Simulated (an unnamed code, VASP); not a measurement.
## Cross-check of B2W between VASP and the unnamed code

Aim: how closely do two programs agree when they are given the same cell, functional and k mesh? The cell is taken from a series of runs on this material, whose earlier steps may have relaxed, scaled, displaced or heated it; both programs get it as it stands.

Calculated with the unnamed code; plane waves, with VASP 6.6.1 beside it; LDA.

### Step 1. Starting point

It takes space group P6_3/mmc (No. 194, hexagonal). The conventional cell has a = 2.983 Å, b = 2.983 Å, c = 13.879 Å, α = 90.00°, β = 90.00°, γ = 120.00°. Nearest to B lie 3 B at 1.85 Å and 4 W at 2.25 to 2.33 Å. B has 3 B at 1.72 Å and 6 W at 2.32 Å nearest. Nearest to W lie 10 B at 2.25 to 2.33 Å. Farther neighbours are not listed.

### Step 2. The unnamed code: relaxation of cell and atoms, LDA

The unnamed code runs on its default PAW (the set named soft_2) files.

The relaxed volume is the usual yardstick between codes: in a stiff, nearly cubic crystal its relative difference is about their pressure difference at one cell divided by the bulk modulus.

The input, input.yaml:

```yaml
crystal:
  lattice:
    - [2.9831, 0.0, 0.0]
    - [-1.49155, 2.583440382, 0.0]
    - [0.0, 0.0, 13.879]
  atoms:
    - { symbol: B, position: [0.3333333333, 0.6666666667, 0.9757] }
    - { symbol: B, position: [0.6666666667, 0.3333333333, 0.4757] }
    - { symbol: B, position: [0.3333333333, 0.6666666667, 0.5243] }
    - { symbol: B, position: [0.6666666667, 0.3333333333, 0.0243] }
    - { symbol: B, position: [0.3333333333, 0.6666666667, 0.75] }
    - { symbol: B, position: [0.6666666667, 0.3333333333, 0.25] }
    - { symbol: B, position: [0.0, 0.0, 0.25] }
    - { symbol: B, position: [0.0, 0.0, 0.75] }
    - { symbol: W, position: [0.3333333333, 0.6666666667, 0.13759] }
    - { symbol: W, position: [0.6666666667, 0.3333333333, 0.63759] }
    - { symbol: W, position: [0.3333333333, 0.6666666667, 0.36241] }
    - { symbol: W, position: [0.6666666667, 0.3333333333, 0.86241] }
kpoints:
  mp_grid: { grid: [12, 12, 2] }
hamiltonian:
  xc: lda
scf:
  occupations: { method: gaussian, width: 0.1 }
output:
  forces: true
  stress: true
  eigenvalues: true
relax:
  adjacent_minimum: "off"
  f_tol: 0.005
  max_steps: 60
  cell: { stress_tol: 0.03 }
```

Command:

```sh
> dft run input.yaml --threads 4 --pin off --max-ram 16384MiB --backend cpu --events-out ev --progress --plain --runs-dir out
```

Numbers of over 12 decimals in the logs are rounded to 6 here.

What it wrote:

```text
Engine: dft, aarch64-unknown-linux-gnu
Pseudopotentials: kind: paw
Pseudopotential: B, paw, valence charge 3, recommended cutoff 420 eV (normal), B.paw
Pseudopotential: W, paw, valence charge 14, recommended cutoff 420 eV (normal), W.paw
Functional definition: SPW92
  exchange = slater_x
  correlation = pw_c
Crystal: 12 atoms, lattice volume = 106.961 Å³
Basis set: ecut = 420 eV, 2027 PW (Γ)
Bands: 52, of which v1, the nominal top of the filled ones, is band 40 counted from 1 (39 counted from 0)
Symmetry: 24 space group operations
Space group: P63/mmc (ITA 194), of the structure as read, at distance tolerance 4.7e-5 Å
k-points: 38 of 288
Non-local potential: B, projectors of the file, l = 0: 2, l = 1: 2, l = 2: 1
Non-local potential: W, projectors of the file, l = 0: 3, l = 1: 2, l = 2: 2, l = 3: 1
PAW form: soft (Blöchl's): semilocal exchange-correlation on the pseudo side does not see the compensation charge
PAW frozen core: B, regenerated for the run's functional, and the local potential with it (the file was generated under x = pbe(κ = 0.804, μ = 0.219515), c = pbe(β = 0.066725))
PAW frozen core: W, regenerated for the run's functional, and the local potential with it (the file was generated under x = pbe(κ = 0.804, μ = 0.219515), c = pbe(β = 0.066725))
PAW one-centre angular grid: B, 110 points (default); XC on 64 Gauss nodes
PAW one-centre angular grid: W, 590 points (default); XC on 64 Gauss nodes
Initial density: superposition of atomic densities (neutral atoms: chi_scale 0, normalization atom), corrected by the library's trained network
Initial wavefunctions: pseudopotential atomic-orbital guess
Functional: x = slater, c = lda
SCF iter   1: F=—  HF=-41722.172195 eV  |F-HF|=—  |Δ(HF+E_count)|=         —  Δρ=1.12e-2  dr2=2.80e-1  ethr=1.77e-3  ⟨swp⟩=6.1  Hψ=8075  notcnv=0  defer=3
preconditioner: auto → Kerker (q_TF=auto, 2.599 Å⁻¹)  [metal: Δε(μ)=0.032 eV  Ē_g=8.829 eV  σ=0.100 eV  W_gap=0.17  n_scr=40 (ndim 8)  ℏωp=24.9 eV  f_vac=0.000  D(μ)=2.63/eV (n_scr^D=8)]
SCF iter   2: F=—  HF=-41722.130957 eV  |F-HF|=—  |Δ(HF+E_count)|=   4.12e-2  Δρ=6.63e-3  dr2=1.09e-1  ethr=3.50e-4  ⟨swp⟩=1.0  Hψ=2282  notcnv=0  defer=3
SCF iter   3: F=—  HF=-41722.106328 eV  |F-HF|=—  |Δ(HF+E_count)|=   2.46e-2  Δρ=7.83e-4  dr2=2.46e-3  ethr=1.36e-4  ⟨swp⟩=2.0  Hψ=2712  notcnv=0  defer=3
SCF iter   4: F=—  HF=-41722.105955 eV  |F-HF|=—  |Δ(HF+E_count)|=   3.73e-4  Δρ=1.59e-4  dr2=6.98e-5  ethr=3.08e-6  ⟨swp⟩=2.0  Hψ=2518  notcnv=0  defer=3
SCF iter   5: F=—  HF=-41722.105946 eV  |F-HF|=—  |Δ(HF+E_count)|=   9.36e-6  Δρ=4.03e-5  dr2=8.24e-6  ethr=8.72e-8  ⟨swp⟩=2.3  Hψ=2731  notcnv=0  defer=40
SCF iter   6: F=—  HF=-41722.105944 eV  |F-HF|=—  |Δ(HF+E_count)|=   1.43e-6  Δρ=1.17e-5  dr2=2.30e-7  ethr=1.03e-8  ⟨swp⟩=2.0  Hψ=2371  notcnv=0  defer=44
SCF iter   7: F=-41722.105944 eV  HF=-41722.105944 eV  |F-HF|=1.07e-9  |Δ(HF+E_count)|=   5.44e-8  Δρ=2.35e-6  dr2=5.56e-9  ethr=1.25e-10  ⟨swp⟩=11.1  Hψ=8572  notcnv=0
SCF 1 converged in 7 iterations: F = -41722.105944 eV  dr2 = 5.56e-9
  greatest PAW one-centre occupation: 1.000 electrons in one spin orbital (limit 2), on the W atom at site 11 (counted from 0), in its partial waves of l = 0
relax step   1: F+E_penalty+E_count = -41722.10594407 eV  Δ(F+E_penalty+E_count) = +0.000e0 eV  max|allowed force component| = 9.330e-1 eV/Å  Δτ_max = 0.0000 Å  P = -0.739 GPa  Ω = 106.961 Å³  (7 SCF iters, dr2 threshold 1.00e-7 eV, accepted)
[...]
relax step   6: F+E_penalty+E_count = -41722.17451158 eV  Δ(F+E_penalty+E_count) = +1.290e-5 eV  max|allowed force component| = 1.167e-4 eV/Å  Δτ_max = 0.0000 Å  P = -0.003 GPa  Ω = 106.723 Å³  energy of the carried Pulay correction = +3.251e-4 eV  (6 SCF iters, dr2 threshold 2.26e-9 eV, accepted)
[...]
relax step   7: F+E_penalty+E_count = -41722.17423022 eV  Δ(F+E_penalty+E_count) = +2.814e-4 eV  max|allowed force component| = 1.497e-4 eV/Å  Δτ_max = 0.0000 Å  P = -0.005 GPa  Ω = 106.723 Å³  stress off target by 1.46e-2 GPa  SCF on the basis re-selected at this cell (its energy is not comparable with the rows above)  (7 SCF iters)
basis re-selected at this cell: Δ(F+E_penalty+E_count) = +2.814e-4 eV, ΔP = -0.001 GPa vs the last step (what re-selecting the basis moved, of the pressure what is left beyond the Pulay correction that the steps carried, after the strain that the cell walked since its last selection, with what the two solves' SCF thresholds leave and, on support functions, any second-order correction that the steps lacked; it is no m [...]
SCF converged after 7 iterations
Free energy (F): -41722.174230 eV
Harris-Foulkes:  -41722.174230 eV  (|F-HF|=1.46e-11)
Internal energy: -41722.161264 eV  (E = F + TS)
E sigma→0 (E₀):  -41722.167747 eV
Entropy (-TS):   -0.012966 eV (-1.081 meV/atom)
Fermi energy:    19.398538 eV
--- Per-component energies (eV) ---
  E_band       = -271.386935
  E_kinetic    = 2230.972192
  E_local      = -3112.488958  (includes V_loc(G=0)·N_el)
  E_nonlocal   = 118.342432
  E_hartree    = 1159.682091
  E_xc         = -1330.316533
  E_vxc        = -1278.597339  (∫ρ·V_xc dr)
  E_paw        = -33821.452327  (= ΣΔE_a)
  E_vpaw       = -548.979163  (= ΣTr[D̂ρ^β])
  E_aug_tail   = -0.000281  (compensation charges beyond the density's cutoff)
  E_ewald      = -6968.399166
  E_core_change = 1.499286  (= ΣΔE_core)
  E_smearing   = -0.012966  (= −TS)
  E_closure    = -0.000000  (closes the sum)
  Σ components = -41722.174230   (vs F -41722.174230, Δ=0.00e0)
--- Forces (eV/Å), atoms counted from 1 ---
  atom   1  B      0.00000000    -0.00000000    -0.00014971
  atom   2  B      0.00000000     0.00000000    -0.00014971
  atom   3  B     -0.00000000    -0.00000000     0.00014971
  atom   4  B     -0.00000000     0.00000000     0.00014971
  atom   5  B      0.00000000     0.00000000     0.00000000
  atom   6  B      0.00000000    -0.00000000     0.00000000
  atom   7  B     -0.00000000     0.00000000     0.00000000
  atom   8  B     -0.00000000    -0.00000000     0.00000000
  atom   9  W      0.00000000     0.00000000    -0.00009946
  atom  10  W     -0.00000000    -0.00000000    -0.00009946
  atom  11  W     -0.00000000     0.00000000     0.00009946
  atom  12  W      0.00000000    -0.00000000     0.00009946
  max |Σ_I F_I| component: 3.12e-17 eV/Å
--- Stress (GPa, compression-positive) ---
        0.000250       0.000000       0.000000
        0.000000       0.000250       0.000000
        0.000000       0.000000      -0.014602
  P = ⅓ Tr σ = -0.0047 GPa (-0.047 kbar)
--- Band table (eV; the first three rows and the last of 38) ---
  k-point 0: bands = [... 36 lower, 17.5585, 17.8765, 17.8765, 17.9180, 18.6755, 18.6755, 19.8179, 19.8179, ... 8 higher]
  k-point 1: bands = [... 36 lower, 17.6627, 17.6627, 17.7372, 17.7372, 19.0542, 19.0542, 19.0542, 19.0542, ... 8 higher]
  k-point 2: bands = [... 36 lower, 17.6025, 17.6576, 17.6585, 17.8684, 18.6347, 18.9747, 19.8651, 20.0610, ... 8 higher]
  k-point 37: bands = [... 36 lower, 16.8026, 16.8026, 19.3714, 19.3714, 20.7908, 20.7908, 20.8587, 20.8587, ... 8 higher]
--- Relaxed structure (6 steps of the walk, 6 accepted, 1 SCFs on fresh bases) ---
  F+E_penalty+E_count = -41722.17423022 eV   max|allowed force component| = 1.497e-4 eV/Å   (the final SCF, on the basis selected at the relaxed cell)
  cell:  # Å, volume = 106.7225 Å³
    - [2.980276, 0.0, 0.0]
    - [-1.490138, 2.580995, 0.0]
    - [0.0, 0.0, 13.874343]
  atoms:
    - { symbol: B, position: [0.333333, 0.666667, 0.976912] }
    - { symbol: B, position: [0.666667, 0.333333, 0.476912] }
    - { symbol: B, position: [0.333333, 0.666667, 0.523088] }
    - { symbol: B, position: [0.666667, 0.333333, 0.023088] }
    - { symbol: B, position: [0.333333, 0.666667, 0.750000] }
    - { symbol: B, position: [0.666667, 0.333333, 0.250000] }
    - { symbol: B, position: [0, 0, 0.250000] }
    - { symbol: B, position: [0, 0, 0.750000] }
    - { symbol: W, position: [0.333333, 0.666667, 0.135446] }
    - { symbol: W, position: [0.666667, 0.333333, 0.635446] }
    - { symbol: W, position: [0.333333, 0.666667, 0.364554] }
    - { symbol: W, position: [0.666667, 0.333333, 0.864554] }
```

The job ended after 24 s (4 threads of Arm Neoverse V1, shared host; peak memory 0.55 GiB).

In the SCF lines HF is the Harris–Foulkes energy and dr2 the Hartree energy of the density residual, in eV; the loop may stop once dr2 is under the threshold and the program's other checks hold. Hψ counts applications of the Hamiltonian.

(Continued in part 2 of 2.)

[Lines on the potential files, build, host, timing and source positions are cut from VASP's logs without a mark.]

[Logs are printed without paths, hosts, clocks, repeated set-up lines and the standing remarks that a program may print on its own settings, such as how far it seeks lower states.]

[Hosts, paths, dates, database ids (printed as entryN), source tags and the programs' standing remarks are cut or masked in the printed files.]

[VASP runs that did not converge can be left out without a line of their own.]
